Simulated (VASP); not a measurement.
# Si (Imma) in VASP: a series of runs

The runs below take Si through single point, with PBE.

All numbers are computed with VASP 6.6.1; they aren't measurements. Logs are shortened: lines on timing, memory, paths and dates and some standing lists are left out, and cuts for length are marked.

### 1 The cell of the first run

The structure is orthorhombic, space group Imma (No. 74). Conventional cell: a = 3.829 Å, b = 3.906 Å, c = 5.470 Å, α = 90.00°, β = 90.00°, γ = 90.00°. Si (site symmetry mm2) has 4 Si at 2.35 to 2.38 Å within 3.1 Å.

### 2 Single point, PBE (strain -0.0200 x Voigt [0, 0, 0, 1, 0, 0])

Contents of INCAR:

```
ALGO = Normal
EDIFF = 1E-6
ENCUT = 520
GGA = PE
ISIF = 2
ISMEAR = 0
LASPH = T
LCHARG = F
LREAL = F
LWAVE = F
NBANDS = 11
NELM = 60
PREC = Accurate
SIGMA = 0.05
```

Contents of KPOINTS:

```
k-points
0
Gamma
  8 8 8
```

Contents of POSCAR:

```
Si
1.0
    0.0000000000      2.7075323802      2.7075323802
    2.7348811921     -0.0273488119      2.7348811921
    2.7348811921      2.7348811921     -0.0273488119
Si
2
Direct
    0.5000000000      0.5000000000      0.5000000000
    0.7500000000      0.7500000000      0.7500000000
```

Potentials or basis: VASP PAW PBE potentials, release 64 (Si).

On the command line:

```sh
cat potpaw_PBE.64/Si/POTCAR > POTCAR
mpirun -np 1 vasp_std > vasp.out
```

OUTCAR:

```text
EDIFF = 1E-6
   ENCUT = 520
   GGA = PE
   ISIF = 2
   ISMEAR = 0
   LASPH = T
   LREAL = F
   NELM = 60
   PREC = Accurate

 ion  position               nearest neighbor table
   1  0.500  0.500  0.500-   2 2.35   2 2.35   2 2.38   2 2.38
   2  0.750  0.750  0.750-   1 2.35   1 2.35   1 2.38   1 2.38

  LATTYP: Found a body centered orthorhombic cell.
 ALAT       =     3.8290290126
 B/A-ratio  =     1.0202020202
 C/A-ratio  =     1.4284985478

  Lattice vectors:

 A1 = (  -2.7348811921,   0.0273488119,  -2.7348811921)
 A2 = (  -2.7348811921,  -0.0273488119,   2.7348811921)
 A3 = (   2.7348811921,   2.7348811921,  -0.0273488119)

Analysis of symmetry for initial positions (statically):
=====================================================================
 Subroutine PRICEL returns:
 Original cell was already a primitive cell.

 Routine SETGRP: Setting up the symmetry group for a
 body centered orthorhombic supercell.

 Subroutine GETGRP returns: Found  8 space group operations
 (whereof  4 operations were pure point group operations)
 out of a pool of  8 trial point group operations.

The static configuration has the point symmetry C_2v.
 The point group associated with its full space group is D_2h.

Analysis of symmetry for dynamics (positions and initial velocities):
=====================================================================
 Subroutine PRICEL returns:
 Original cell was already a primitive cell.

 Routine SETGRP: Setting up the symmetry group for a
 body centered orthorhombic supercell.

 Subroutine GETGRP returns: Found  8 space group operations
 (whereof  4 operations were pure point group operations)
 out of a pool of  8 trial point group operations.

The dynamic configuration has the point symmetry C_2v.
 The point group associated with its full space group is D_2h.

 Subroutine INISYM returns: Found  8 space group operations
 (whereof  4 operations are pure point group operations),
 and found     1 'primitive' translations

----------------------------------------------------------------------------------------

                                     Primitive cell

  volume of cell :      40.9074

  direct lattice vectors                    reciprocal lattice vectors
     0.000000000  2.707532380  2.707532380    -0.182823298  0.184669998  0.184669998
     2.734881192 -0.027348812  2.734881192     0.182823298 -0.181013167  0.181013167
     2.734881192  2.734881192 -0.027348812     0.182823298  0.181013167 -0.181013167

  length of vectors
     3.829029013  3.867802765  3.867802765     0.318795193  0.314572553  0.314572553

  position of ions in fractional coordinates (direct lattice)
     0.500000000  0.500000000  0.500000000
     0.750000000  0.750000000  0.750000000

  ion indices of the primitive-cell ions
   primitive index   ion index
                 1           1
                 2           2

----------------------------------------------------------------------------------------

 KPOINTS: k-points

Automatic generation of k-mesh.
 Grid dimensions read from file:
 generate k-points for:    8    8    8

 Generating k-lattice:

  Cartesian coordinates                     Fractional coordinates (reciprocal lattice)
    -0.022852912  0.023083750  0.023083750     0.125000000  0.000000000 -0.000000000
     0.022852912 -0.022626646  0.022626646     0.000000000  0.125000000 -0.000000000
     0.022852912  0.022626646 -0.022626646     0.000000000  0.000000000  0.125000000

  Length of vectors
     0.039849399  0.039321569  0.039321569

  Shift w.r.t. Gamma in fractional coordinates (k-lattice)
     0.000000000  0.000000000  0.000000000

 Subroutine IBZKPT returns following result:
 ===========================================

 Found     95 irreducible k-points:

 Following reciprocal coordinates:
            Coordinates               Weight
  0.000000  0.000000  0.000000      1.000000
  0.125000  0.000000 -0.000000      4.000000
  0.250000  0.000000 -0.000000      4.000000
  0.375000  0.000000  0.000000      4.000000
  0.500000  0.000000 -0.000000      2.000000
  0.000000  0.125000 -0.000000      4.000000
[... 16 lines left out ...]
  0.125000  0.375000  0.000000      8.000000
  0.250000  0.375000  0.000000      8.000000
 [... further k-points ...]
   k-points           NKPTS =     95   k-points in BZ     NKDIM =     95   number of bands    NBANDS=     11
   number of dos      NEDOS =    301   number of ions     NIONS =      2
   total plane-waves  NPLWV =  25200
   dimension x,y,z NGX =    28 NGY =   30 NGZ =   30
   dimension x,y,z NGXF=    56 NGYF=   60 NGZF=   60
   ions per type =               2
   NGX,Y,Z   is equivalent  to a cutoff of  12.16, 12.89, 12.89 a.u.
   NGXF,Y,Z  is equivalent  to a cutoff of  24.31, 25.79, 25.79 a.u.
 SYSTEM =  unknown system
   PREC   = accura    normal or accurate (medium, high low for compatibility)
   ISTART =      0    job   : 0-new  1-cont  2-samecut
   ICHARG =      2    charge: 1-file 2-atom 10-const
   ISPIN  =      1    spin polarized calculation?
   LNONCOLLINEAR =      F non collinear calculations
   LSORBIT =      F    spin-orbit coupling
   LASPH  =      T    aspherical Exc in radial PAW
   ENCUT  =  520.0 eV  38.22 Ry    6.18 a.u.   7.12  7.19  7.19*2*pi/ulx,y,z
   NELM   =     60;   NELMIN=  2; NELMDL= -5     # of ELM steps
   EDIFF  = 0.1E-05   stopping-criterion for ELM
   LREAL  =      F    real-space projection
   EDIFFG = 0.1E-04   stopping-criterion for IOM
   NSW    =      0    number of steps for IOM
   IBRION =     -1    ionic relax: 0-MD 1-quasi-New 2-CG
   NFREE  =      0    steps in history (QN), initial steepest desc. (CG)
   ISIF   =      2    stress and relaxation
   ISYM   =      2    0-nonsym 1-usesym 2-fastsym
   POTIM  = 0.5000    time-step for ionic-motion
   TEBEG  =    0.0;   TEEND  =   0.0 temperature during run
   PSTRESS=    0.0 pullay stress
   NELECT =       8.0000    total number of electrons
   NUPDOWN=      -1.0000    fix difference up-down
   EMIN   =  10.00;   EMAX   =-10.00  energy-range for DOS
   EFERMI =   0.00;   METHOD = LEGACY
   ISMEAR =     0;   SIGMA  =   0.05  broadening in eV -4-tet -1-fermi 0-gaus
   EFERMI_NEDOS =   21; number of points for ismear=-14 and -15
   IALGO  =     38    algorithm
   IMIX   =      4    mixing-type and parameters
     AMIX     =   0.40;   BMIX     =  1.00
     AMIX_MAG =   1.60;   BMIX_MAG =  1.00
  volume/ion in A,a.u.               =      20.45       138.03
  Fermi-wavevector in a.u.,A,eV,Ry     =   0.950249  1.795711 12.285701  0.902974
  Thomas-Fermi vector in A             =   2.078608
   LORBIT       =      0    0 simple, 1 ext, 2 COOP (PROOUT), +10 PAW based schemes
   GGA     = PE    functional components
   LHFCALC =     F    Hartree Fock is set to
   AEXX    =    0.0000 exact exchange contribution
   IVDW    =     0    specifies the selected vdW correction
   LEPSILON=     F    determine dielectric tensor
   LRPA    =     F    only Hartree local field effects (RPA)
 non-spin polarized calculation
 Gauss-broadening in eV      SIGMA  =   0.05
  energy-cutoff  :      520.00
  volume of cell :       40.91
 maximum number of plane-waves:      1113
   NGX = 15   NGY = 15   NGZ = 15

 number of electron       8.0000001 magnetization

 Free energy of the ion-electron system (eV)
  ---------------------------------------------------
  ext. energy  EPLUGINS =         0.00000000
  ---------------------------------------------------
  free energy    TOTEN  =       -10.84102524 eV

  energy without entropy =      -10.84102524  energy(sigma->0) =      -10.84102524

 E-fermi :   5.9129     XC(G=0):  -9.3246

 val. band max:        5.6358273055   @ k =   0.0000   0.0000   0.0000
 cond. band min:       6.2555153356   @ k =   0.0000   0.3750   0.3750
 fundamental gap:      0.6196880301
 Fermi energy:         5.9129315245

 k-point     1 :       0.0000    0.0000    0.0000
  band No.  band energies     occupation
      1      -6.1999      2.00000
      2       5.5925      2.00000
      3       5.6098      2.00000
      4       5.6358      2.00000
      5       8.0207      0.00000
      6       8.1058      0.00000
      7       8.3201      0.00000
      8       8.8051      0.00000
      9      13.3219      0.00000
     10      13.3255      0.00000
     11      13.4933      0.00000

 k-point     2 :       0.1250    0.0000   -0.0000
  band No.  band energies     occupation
      1      -5.9958      2.00000
      2       4.0688      2.00000
      3       5.2976      2.00000
      4       5.3204      2.00000
      5       7.9887      0.00000
      6       8.4575      0.00000
      7       8.6639      0.00000
      8      10.2218      0.00000
      9      12.8051      0.00000
     10      12.8426      0.00000
     11      14.2999      0.00000

 k-point     3 :       0.2500    0.0000   -0.0000
  band No.  band energies     occupation
      1      -5.3999      2.00000
      2       1.7668      2.00000
      3       4.8270      2.00000
      4       4.8359      2.00000
      5       7.4923      0.00000
      6       8.9995      0.00000
      7       9.1824      0.00000
      8      12.3681      0.00000
      9      12.7056      0.00000
     10      12.8393      0.00000
     11      14.5148      0.00000

 k-point     4 :       0.3750    0.0000    0.0000
  band No.  band energies     occupation
      1      -4.5026      2.00000
      2      -0.2442      2.00000
      3       4.4986      2.00000
      4       4.5049      2.00000
      5       7.1165      0.00000
      6       8.9572      0.00000
      7       9.1277      0.00000
      8      13.3972      0.00000
      9      14.0530      0.00000
     10      14.2125      0.00000
     11      15.1538      0.00000
[... 239 lines left out ...]
 k-point    22 :       0.0000    0.3750   -0.0000
  band No.  band energies     occupation
      1      -4.5796      2.00000
      2      -0.2683      2.00000
      3       4.5898      2.00000
      4       4.5899      2.00000
      5       7.2926      0.00000
      6       9.0056      0.00000
      7       9.1785      0.00000
      8      13.4860      0.00000
      9      14.0598      0.00000
     10      14.2499      0.00000
     11      15.1392      0.00000

 k-point    23 :       0.1250    0.3750    0.0000
  band No.  band energies     occupation
      1      -4.7048      2.00000
      2       0.3838      2.00000
      3       3.8118      2.00000
      4       4.0882      2.00000
      5       7.8789      0.00000
      6       9.3302      0.00000
      7      10.0494      0.00000
      8      11.1354      0.00000
      9      14.7669      0.00000
     10      14.9988      0.00000
     11      15.3944      0.00000

 k-point    24 :       0.2500    0.3750    0.0000
  band No.  band energies     occupation
      1      -4.4598      2.00000
      2       0.7218      2.00000
      3       2.9670      2.00000
      4       3.4627      2.00000
      5       7.0007      0.00000
      6       8.5676      0.00000
      7      11.6264      0.00000
      8      11.8401      0.00000
      9      15.3994      0.00000
     10      15.6168      0.00000
     11      17.1831      0.00000

 [... further k-points ...]
[... 5 lines left out ...]
  --------------------------------------------------------------------------------------
  -------------------------------------------------------------------------------------
  Total       -0.0042885     -0.0004551     -0.0004551      0.0000000      0.5056930      0.0000000
  in kB       -0.1679617     -0.0178242     -0.0178242      0.0000000     19.8059466      0.0000000
  external PRESSURE =      -0.0678700 kB  Pullay stress =       0.0000000 kB

 VOLUME and BASIS-vectors are now :
 -----------------------------------------------------------------------------
  energy-cutoff  :      520.00
  volume of cell :       40.91
      direct lattice vectors                 reciprocal lattice vectors
     0.000000000  2.707532380  2.707532380    -0.182823298  0.184669998  0.184669998
     2.734881192 -0.027348812  2.734881192     0.182823298 -0.181013167  0.181013167
     2.734881192  2.734881192 -0.027348812     0.182823298  0.181013167 -0.181013167

 POSITION                                       TOTAL-FORCE (eV/Angst)
 -----------------------------------------------------------------------------------
      2.73488      2.70753      2.70753        -0.179719      0.000000      0.000000
      4.10232      4.06130      4.06130         0.179719     -0.000000     -0.000000
 -----------------------------------------------------------------------------------
    total drift:                                0.000000      0.000000     -0.000000

  FREE ENERGIE OF THE ION-ELECTRON SYSTEM (eV)
  ---------------------------------------------------
  free  energy   TOTEN  =       -10.8410252413 eV

  energy  without entropy=      -10.8410252413  energy(sigma->0) =      -10.84102524
```

Run time: 41 s. Hardware: 1 thread of AMD EPYC 7R13 (Zen 3), shared host; peak memory 0.14 GiB.

Results:

```yaml
Free_energy: -10.8410 eV
Pressure: 0.0 GPa
Largest_force: 0.180 eV/Å
Band_gap_on_the_k_mesh: 0.62 eV, indirect (least direct gap 2.38 eV)
```

Forces in eV/Å, atoms in the order of the input:
```
Si  -0.180  0.000  0.000
Si   0.180  0.000  0.000
```

Caveat: the cell differs from its parent crystal (strain -0.0200 x Voigt [0, 0, 0, 1, 0, 0]). A k mesh can miss the band edges.

### 3 Single point, PBE (strain +0.0150 x Voigt [0, 0, 0, 1, 0, 0])

Contents of INCAR:

```
  PREC = Accurate
  ENCUT = 520
  EDIFF = 1E-7
  ISMEAR = 0
  SIGMA = 0.05
  LREAL = False
  LASPH = True
  NELM = 80
  ALGO = Normal
  ISIF = 2
  LWAVE = False
  LCHARG = False
  GGA = PE
  NBANDS = 11
```

Contents of KPOINTS:

```
regular mesh
0
Gamma
  8 8 8
```

Contents of POSCAR:

```
Si
1.0
    0.0000000000      2.7553928010      2.7553928010
    2.7348811921      0.0205116089      2.7348811921
    2.7348811921      2.7348811921      0.0205116089
Si
2
Direct
    0.5000000000      0.5000000000      0.5000000000
    0.7500000000      0.7500000000      0.7500000000
```

Potentials or basis: VASP PAW PBE potentials, release 64 (Si).

On the command line:

```sh
cat potpaw_PBE.64/Si/POTCAR > POTCAR
mpirun -np 1 vasp_std > vasp.out
```

It used 30 s of CPU time on 1 thread of AMD EPYC 7R13 Processor (Zen 3) (shared host).

It converged, with:

| Item | Value |
| --- | --- |
| Free energy | -10.8432 eV |
| Pressure | 0.0 GPa |
| Largest force | 0.135 eV/Å |
| Band gap on the k mesh | 0.63 eV, indirect (least direct gap 2.43 eV) |

Forces in eV/Å, atoms in the order of the input:
```
Si   0.135  0.000  0.000
Si  -0.135  0.000  0.000
```

Stress tensor (GPa, compression positive):
```
-0.03  0.00  0.00
 0.00 -0.02 -1.49
 0.00 -1.49 -0.02
```

Levels at points of the mesh, in eV from the valence-band top:
```
           k point  band 1  band 2  band 3  band 4  band 5  band 6  band 7  band 8
(0.00, 0.00, 0.00)  -11.83   -0.03   -0.02    0.00    2.43    2.50    2.65    3.15
(0.50, 0.00, 0.00)   -9.60   -6.87   -1.16   -1.16    1.52    3.29    3.42    7.73
(0.00, 0.50, 0.00)   -9.50   -6.90   -1.23   -1.22    1.38    3.25    3.37    7.64
(0.50, 0.50, 0.00)   -7.76   -7.76   -2.81   -2.81    0.74    0.74    9.90    9.90
(0.00, 0.50, 0.50)   -7.83   -7.70   -2.89   -2.73    0.65    0.82    9.88    9.96
```

Caveat: the cell differs from its parent crystal (strain +0.0150 x Voigt [0, 0, 0, 1, 0, 0]). A k mesh can miss the band edges.

(Continued in part 2 of 2.)
